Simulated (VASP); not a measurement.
## MnSi with optB86b-vdW + U: from relaxation to properties

How well does optB86b-vdW + U reproduce what experiment finds for MnSi? The cell is relaxed first, and properties follow on it. The steps: full relaxation (optB86b-vdW + U), second relaxation, single point with fields (optB86b-vdW + U), bands along the symmetry lines (optB86b-vdW + U), density of states (optB86b-vdW + U), vibrations at Γ (optB86b-vdW + U), volume scan with optB86b-vdW + U, fit for optB86b-vdW + U and independent-particle dielectric function (optB86b-vdW + U). The start is a cell from a database of measured crystal structures.

Main program and level: VASP 6.6.1; optB86b-vdW, DFT+U (Mn d 4 eV), spin-polarised from a ferromagnetic start; plane waves and PAW (Mn_pv, Si).

Experimental background.

“Physical properties of (Mn 0.85 Fe 0.15) Si along the critical trajectory” (2019, arxiv:1905.09534) quotes from earlier work for MnSi (pure MnSi, comparison value): lattice constant a (cubic lattice parameter of pure MnSi) 4.5598 Å [Comparison value for pure MnSi quoted without source or measurement temperature].

“A Raman study of the temperature and magnetic field dependence of electronic and lattice properties in MnSi” (2014, arxiv:1401.2003) reports for MnSi, cubic B20, by Raman scattering, 532.3 nm (cleaved single crystal, RRR about 100, 17 K): Raman mode (E (lower)) 196.9 ± 0.2 cm⁻¹ [measured in the helimagnetic phase below TC]; Raman mode (E (upper)) 323.4 ± 0.2 cm⁻¹ [measured in the helimagnetic phase below TC].

“Understanding the muSR spectra of MnSi without magnetic polarons” (2014, arxiv:1405.0140) quotes from earlier work for MnSi, cubic B20 (bulk crystal, 0 K): moment of Mn (static ordered moment per Mn, T to 0 K) about 0.4 μB [Rounded literature value for the low-temperature limit].

The database entry behind the starting cell differs from later determinations by our own check (0.1 to 0.3 % short, probably kX units), so it need not match the best structure at ambient conditions.

### 1. Starting point

Before any relaxation, the start is as follows. The structure is cubic, space group P2_13 (No. 198). Conventional cell: a = 4.548 Å, b = 4.548 Å, c = 4.548 Å, α = 90.00°, β = 90.00°, γ = 90.00°. Nearest to Mn lie 7 Si at 2.30 to 2.53 Å. Nearest to Si lie 7 Mn at 2.30 to 2.53 Å. Farther neighbours are not listed.

### 2. Full relaxation (optB86b-vdW + U)

The start need not lie at this functional's minimum. ISIF = 3 frees volume, shape and positions, and EDIFFG sets the threshold on forces and stress at which the search stops. optB86b-vdW pairs nonlocal correlation with a less repulsive exchange of B86b form. LUSE_VDW switches on a nonlocal correlation term for dispersion. A Hubbard U penalises fractional filling of the localised shell, which semilocal functionals favour.

File INCAR:

```
SYSTEM = MnSi
PREC = Accurate
ENCUT = 400
EDIFF = 1E-06
NELM = 100
ISMEAR = 0
SIGMA = 0.05
LREAL = .FALSE.
ALGO = Normal
GGA = MK
AGGAC = 0
LUSE_VDW = .TRUE.
PARAM1 = 0.1234
PARAM2 = 1
LASPH = .TRUE.
NBANDS = 56
ISPIN = 2
MAGMOM = 4 4 4 4 0 0 0 0
LDAU = .TRUE.
LDAUTYPE = 2
LDAUL = 2 -1
LDAUU = 4 0
LDAUJ = 0 0
LDAUPRINT = 1
LMAXMIX = 4
LORBIT = 11
LWAVE = .FALSE.
LCHARG = .FALSE.
KPAR = 4
IBRION = 2
NSW = 60
ISIF = 3
EDIFFG = -0.01
```

File POSCAR:

```
MnSi
1.0
    4.5480000000      0.0000000000      0.0000000000
    0.0000000000      4.5480000000      0.0000000000
    0.0000000000      0.0000000000      4.5480000000
Mn Si
4 4
Direct
    0.1380000000      0.1380000000      0.1380000000
    0.3620000000      0.8620000000      0.6380000000
    0.6380000000      0.3620000000      0.8620000000
    0.8620000000      0.6380000000      0.3620000000
    0.8460000000      0.8460000000      0.8460000000
    0.6540000000      0.1540000000      0.3460000000
    0.3460000000      0.6540000000      0.1540000000
    0.1540000000      0.3460000000      0.6540000000
```

File KPOINTS:

```
Automatic mesh
0
Gamma
5 5 5
0 0 0
```

PAW data sets: Mn_pv and Si (PBE family, release 64).

Run with:

```sh
> mpirun -np 4 vasp_std
```

Log:

```text
[banner, memory and clock lines left out]
running    4 mpi-ranks, on    1 nodes
 distrk:  each k-point on    1 cores,    4 groups
 distr:  one band on    1 cores,    1 groups

 POSCAR found type information on POSCAR MnSi
 POSCAR found :  2 types and       8 ions
|                                                                             |
|               ----> ADVICE to this user running VASP <----                  |
|                                                                             |
|     You have switched on vdW-DFT.                                           |
|     This routine was written and supplied by Jiri Klimes. We recommend      |
|     that you carefully read and cite the following publications:            |
|       J. Klimes, D.R. Bowler, A. Michelides                                 |
|          J. Phys.: Cond Matt. 22 022201 (2010)                              |
|       J. Klimes, D.R. Bowler, A. Michelides                                 |
|          Phys. Rev. B. 83, 195131 (2011)                                    |
|     and references therein.                                                 |
|                                                                             |

|                                                                             |
|               ----> ADVICE to this user running VASP <----                  |
|                                                                             |
|     You enforced a specific xc type in the INCAR file but a different       |
|     [... a line on the potential file left out ...]
|     I HOPE YOU KNOW WHAT YOU ARE DOING!                                     |
|                                                                             |

 LDA part: xc-table for (Slater+PW92), standard interpolation
 POSCAR, INCAR and KPOINTS ok, starting setup
 FFT: planning ... GRIDC
 FFT: planning ... GRID_SOFT
 FFT: planning ... GRID
 WAVECAR not read
 entering main loop
       N       E                     dE             d eps       ncg     rms          rms(c)
DAV:   1     0.742279757591E+03    0.74228E+03   -0.29922E+04  2480   0.121E+03
DAV:   2     0.192756032939E+02   -0.72300E+03   -0.67799E+03  2464   0.393E+02
DAV:   3    -0.311257342270E+02   -0.50401E+02   -0.48717E+02  2728   0.117E+02
DAV:   4    -0.321451381653E+02   -0.10194E+01   -0.10149E+01  2776   0.165E+01
DAV:   5    -0.321605349956E+02   -0.15397E-01   -0.15395E-01  2712   0.217E+00    0.361E+01
DAV:   6    -0.317644584777E+02    0.39608E+00   -0.38866E+01  2680   0.568E+01    0.262E+01
DAV:   7    -0.286803686729E+02    0.30841E+01   -0.12855E+01  2680   0.325E+01    0.100E+01
DAV:   8    -0.287351592125E+02   -0.54791E-01   -0.60008E-01  2808   0.293E+00    0.512E+00
DAV:   9    -0.287274458318E+02    0.77134E-02   -0.15484E-01  2728   0.276E+00    0.196E+00
DAV:  10    -0.287331870837E+02   -0.57413E-02   -0.32597E-02  2928   0.109E+00    0.982E-01
DAV:  11    -0.287333674170E+02   -0.18033E-03   -0.30861E-03  2960   0.394E-01    0.418E-01
DAV:  12    -0.287340237798E+02   -0.65636E-03   -0.12951E-03  2888   0.158E-01    0.137E-01
DAV:  13    -0.287342034421E+02   -0.17966E-03   -0.21605E-04  2896   0.868E-02    0.563E-02
DAV:  14    -0.287342232685E+02   -0.19826E-04   -0.40090E-05  2720   0.316E-02    0.261E-02
DAV:  15    -0.287342305930E+02   -0.73244E-05   -0.87650E-06  2600   0.144E-02    0.174E-02
DAV:  16    -0.287342352081E+02   -0.46151E-05   -0.36612E-06  1824   0.950E-03    0.612E-03
DAV:  17    -0.287342363763E+02   -0.11682E-05   -0.19426E-06  1696   0.641E-03    0.275E-03
DAV:  18    -0.287342364673E+02   -0.90935E-07   -0.48714E-07  1448   0.405E-03
   1 F= -.28734236E+02 E0= -.28731646E+02  d E =-.287342E+02  mag=    10.2110
 curvature:   0.00 expect dE= 0.000E+00 dE for cont linesearch  0.000E+00
 trial: gam= 0.00000 g(F)=  0.628E-01 g(S)=  0.183E+01 ort = 0.000E+00 (trialstep = 0.100E+01)
 search vector abs. value=  0.189E+01
 bond charge predicted
       N       E                     dE             d eps       ncg     rms          rms(c)
DAV:   1    -0.798661789114E+02   -0.51132E+02   -0.52739E+02  2488   0.219E+02    0.815E+01
DAV:   2    -0.110438121657E+03   -0.30572E+02   -0.69222E+02  2696   0.185E+02    0.805E+01
DAV:   3    -0.230747730291E+02    0.87363E+02   -0.13786E+02  2504   0.843E+01    0.291E+01
DAV:   4    -0.258398135066E+02   -0.27650E+01   -0.11773E+01  2560   0.171E+01    0.211E+01
DAV:   5    -0.285341022644E+02   -0.26943E+01   -0.17040E+00  3176   0.932E+00    0.120E+01
DAV:   6    -0.290126062085E+02   -0.47850E+00   -0.34502E+00  3144   0.122E+01    0.754E+00
DAV:   7    -0.294803569471E+02   -0.46775E+00   -0.89889E-01  2704   0.591E+00    0.526E+00
DAV:   8    -0.296623440543E+02   -0.18199E+00   -0.11902E-01  3008   0.242E+00    0.209E+00
DAV:   9    -0.296785030117E+02   -0.16159E-01   -0.45211E-02  2912   0.115E+00    0.114E+00
DAV:  10    -0.296806176611E+02   -0.21146E-02   -0.88611E-03  2672   0.508E-01    0.812E-01
DAV:  11    -0.296830839372E+02   -0.24663E-02   -0.59587E-03  3024   0.496E-01    0.535E-01
DAV:  12    -0.296854838658E+02   -0.23999E-02   -0.20920E-03  2840   0.237E-01    0.405E-01
DAV:  13    -0.296863890274E+02   -0.90516E-03   -0.11470E-03  2848   0.278E-01    0.978E-02
DAV:  14    -0.296864291633E+02   -0.40136E-04   -0.35669E-04  2688   0.132E-01    0.639E-02
DAV:  15    -0.296864504597E+02   -0.21296E-04   -0.51402E-05  2776   0.456E-02    0.178E-02
DAV:  16    -0.296864492317E+02    0.12280E-05   -0.48900E-06  2432   0.155E-02    0.139E-02
DAV:  17    -0.296864503505E+02   -0.11188E-05   -0.13800E-06  1456   0.811E-03    0.111E-02
DAV:  18    -0.296864522065E+02   -0.18560E-05   -0.23028E-06  1904   0.960E-03    0.660E-03
DAV:  19    -0.296864527373E+02   -0.53077E-06   -0.45567E-07  1360   0.383E-03
   2 F= -.29686453E+02 E0= -.29682042E+02  d E =-.952216E+00  mag=    13.4350
[... from here on, the cycles between the ionic steps are left out ...]
   3 F= -.29756886E+02 E0= -.29755275E+02  d E =-.102265E+01  mag=    14.1648
   4 F= -.29758197E+02 E0= -.29755417E+02  d E =-.102396E+01  mag=    14.0888
   5 F= -.29758365E+02 E0= -.29754370E+02  d E =-.102413E+01  mag=    13.9842
   6 F= -.29758859E+02 E0= -.29753969E+02  d E =-.102462E+01  mag=    13.8145
   7 F= -.29752503E+02 E0= -.29748936E+02  d E =-.101827E+01  mag=    13.5519
   8 F= -.29760126E+02 E0= -.29755471E+02  d E =-.102589E+01  mag=    13.6555
   9 F= -.29761286E+02 E0= -.29757624E+02  d E =-.102705E+01  mag=    13.5541
  10 F= -.29761765E+02 E0= -.29757899E+02  d E =-.102753E+01  mag=    13.5658
  11 F= -.29764398E+02 E0= -.29760646E+02  d E =-.263260E-02  mag=    13.5649
  12 F= -.29766119E+02 E0= -.29762519E+02  d E =-.435337E-02  mag=    13.5640
  13 F= -.29765031E+02 E0= -.29761762E+02  d E =-.326574E-02  mag=    13.5623
  14 F= -.29766417E+02 E0= -.29762923E+02  d E =-.465203E-02  mag=    13.5634
  15 F= -.29766416E+02 E0= -.29762913E+02  d E =-.465094E-02  mag=    13.5635
 curvature:  -1.57 expect dE=-0.714E-04 dE for cont linesearch -0.727E-06
 ZBRENT: accuracy reached
 trial: gam= 0.02022 g(F)=  0.302E-04 g(S)=  0.153E-04 ort = 0.371E-04 (trialstep = 0.146E+01)
 search vector abs. value=  0.482E-04
 bond charge predicted
       N       E                     dE             d eps       ncg     rms          rms(c)
DAV:   1    -0.297666187148E+02   -0.20252E-03   -0.14906E-02  3088   0.202E+00    0.227E-01
DAV:   2    -0.297664993307E+02    0.11938E-03   -0.48821E-03  2728   0.563E-01    0.178E-01
DAV:   3    -0.297664610088E+02    0.38322E-04   -0.47530E-04  2576   0.182E-01    0.691E-02
DAV:   4    -0.297664479677E+02    0.13041E-04   -0.30164E-05  2864   0.247E-02    0.268E-02
DAV:   5    -0.297664409441E+02    0.70236E-05   -0.31266E-05  2784   0.410E-02    0.162E-02
DAV:   6    -0.297664407535E+02    0.19055E-06   -0.36306E-06  2480   0.162E-02
  16 F= -.29766441E+02 E0= -.29762883E+02  d E =-.245157E-04  mag=    13.5672
 trial-energy change:   -0.000025  1 .order   -0.000030   -0.000068    0.000008
 step:   1.2222(harm=  1.3045)  dis= 0.00033  next Energy=   -29.766441 (dE=-0.252E-04)
 reached required accuracy - stopping structural energy minimisation
```

Wall time 7.9 min (4 MPI ranks of Intel Xeon 6975P-C (Granite Rapids), shared host); peak memory 1.6 GiB; 31 min of CPU time.

The logs omit lines about the potential files and the build; timing stands in the text.

(Continued in part 2 of 11.)

[Lines on the potential files, build, host, timing and source positions are cut from VASP's logs without a mark.]

[Logs are printed without paths, hosts, clocks, repeated set-up lines and the standing remarks that a program may print on its own settings, such as how far it seeks lower states.]

[Hosts, paths, dates, database ids (printed as entryN), source tags and the programs' standing remarks are cut or masked in the printed files.]

[A measured line is paired with the nearest computed mode of its activity, which favours agreement.]

[In band tables of VASP the shares of atoms and orbitals are scaled to a sum of 1 inside the atoms' spheres.]
